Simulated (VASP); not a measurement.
Input of a VASP 6.6.1 run:

The input INCAR:

```
SYSTEM = Rh
ALGO = Fast ; EDIFF = 1E-6
ENCUT = 520 ; GGA = PE
ISIF = 2 ; ISMEAR = 0
LASPH = .True. ; LCHARG = .True.
LELF = .True. ; LREAL = .False.
LVHAR = .True. ; LWAVE = .False.
NBANDS = 14 ; NELM = 80
PREC = Accurate ; SIGMA = 0.15
```

File KPOINTS:

```
k-points
0
Gamma
  22 22 22
  0 0 0
```

Contents of POSCAR:

```
Rh
1.0
    0.0000000000      2.1386290794      1.4536261853
    2.1386290794      0.0000000000      1.4536261853
    2.1386290794      2.1386290794      0.0000000000
Rh
1
Direct
    0.0000000000      0.0000000000      0.0000000000
```

Potentials or basis: VASP PAW PBE potentials, release 64 (Rh_pv).

Launch:

```bash
$ cat potpaw_PBE.64/Rh_pv/POTCAR > POTCAR
$ mpirun -np 1 vasp_std > vasp.out
```

Task: What does it give for the pressure?

Result: 24.2 GPa.

Task: Estimate the band gap on the k mesh.

Result: None (metal or under the smearing width).

Stress tensor (GPa, compression positive):
```
28.58  0.00  0.00
 0.00 28.58  0.00
 0.00  0.00 15.49
```

Caveat: so large a pressure means that the cell lies far from this level's equilibrium, or that cutoff or potentials fall short.

Time and hardware: the PBE single point behind this took 55 s of wall time on one MPI rank of Intel Xeon 6975P-C (Granite Rapids). The host was shared with other jobs.
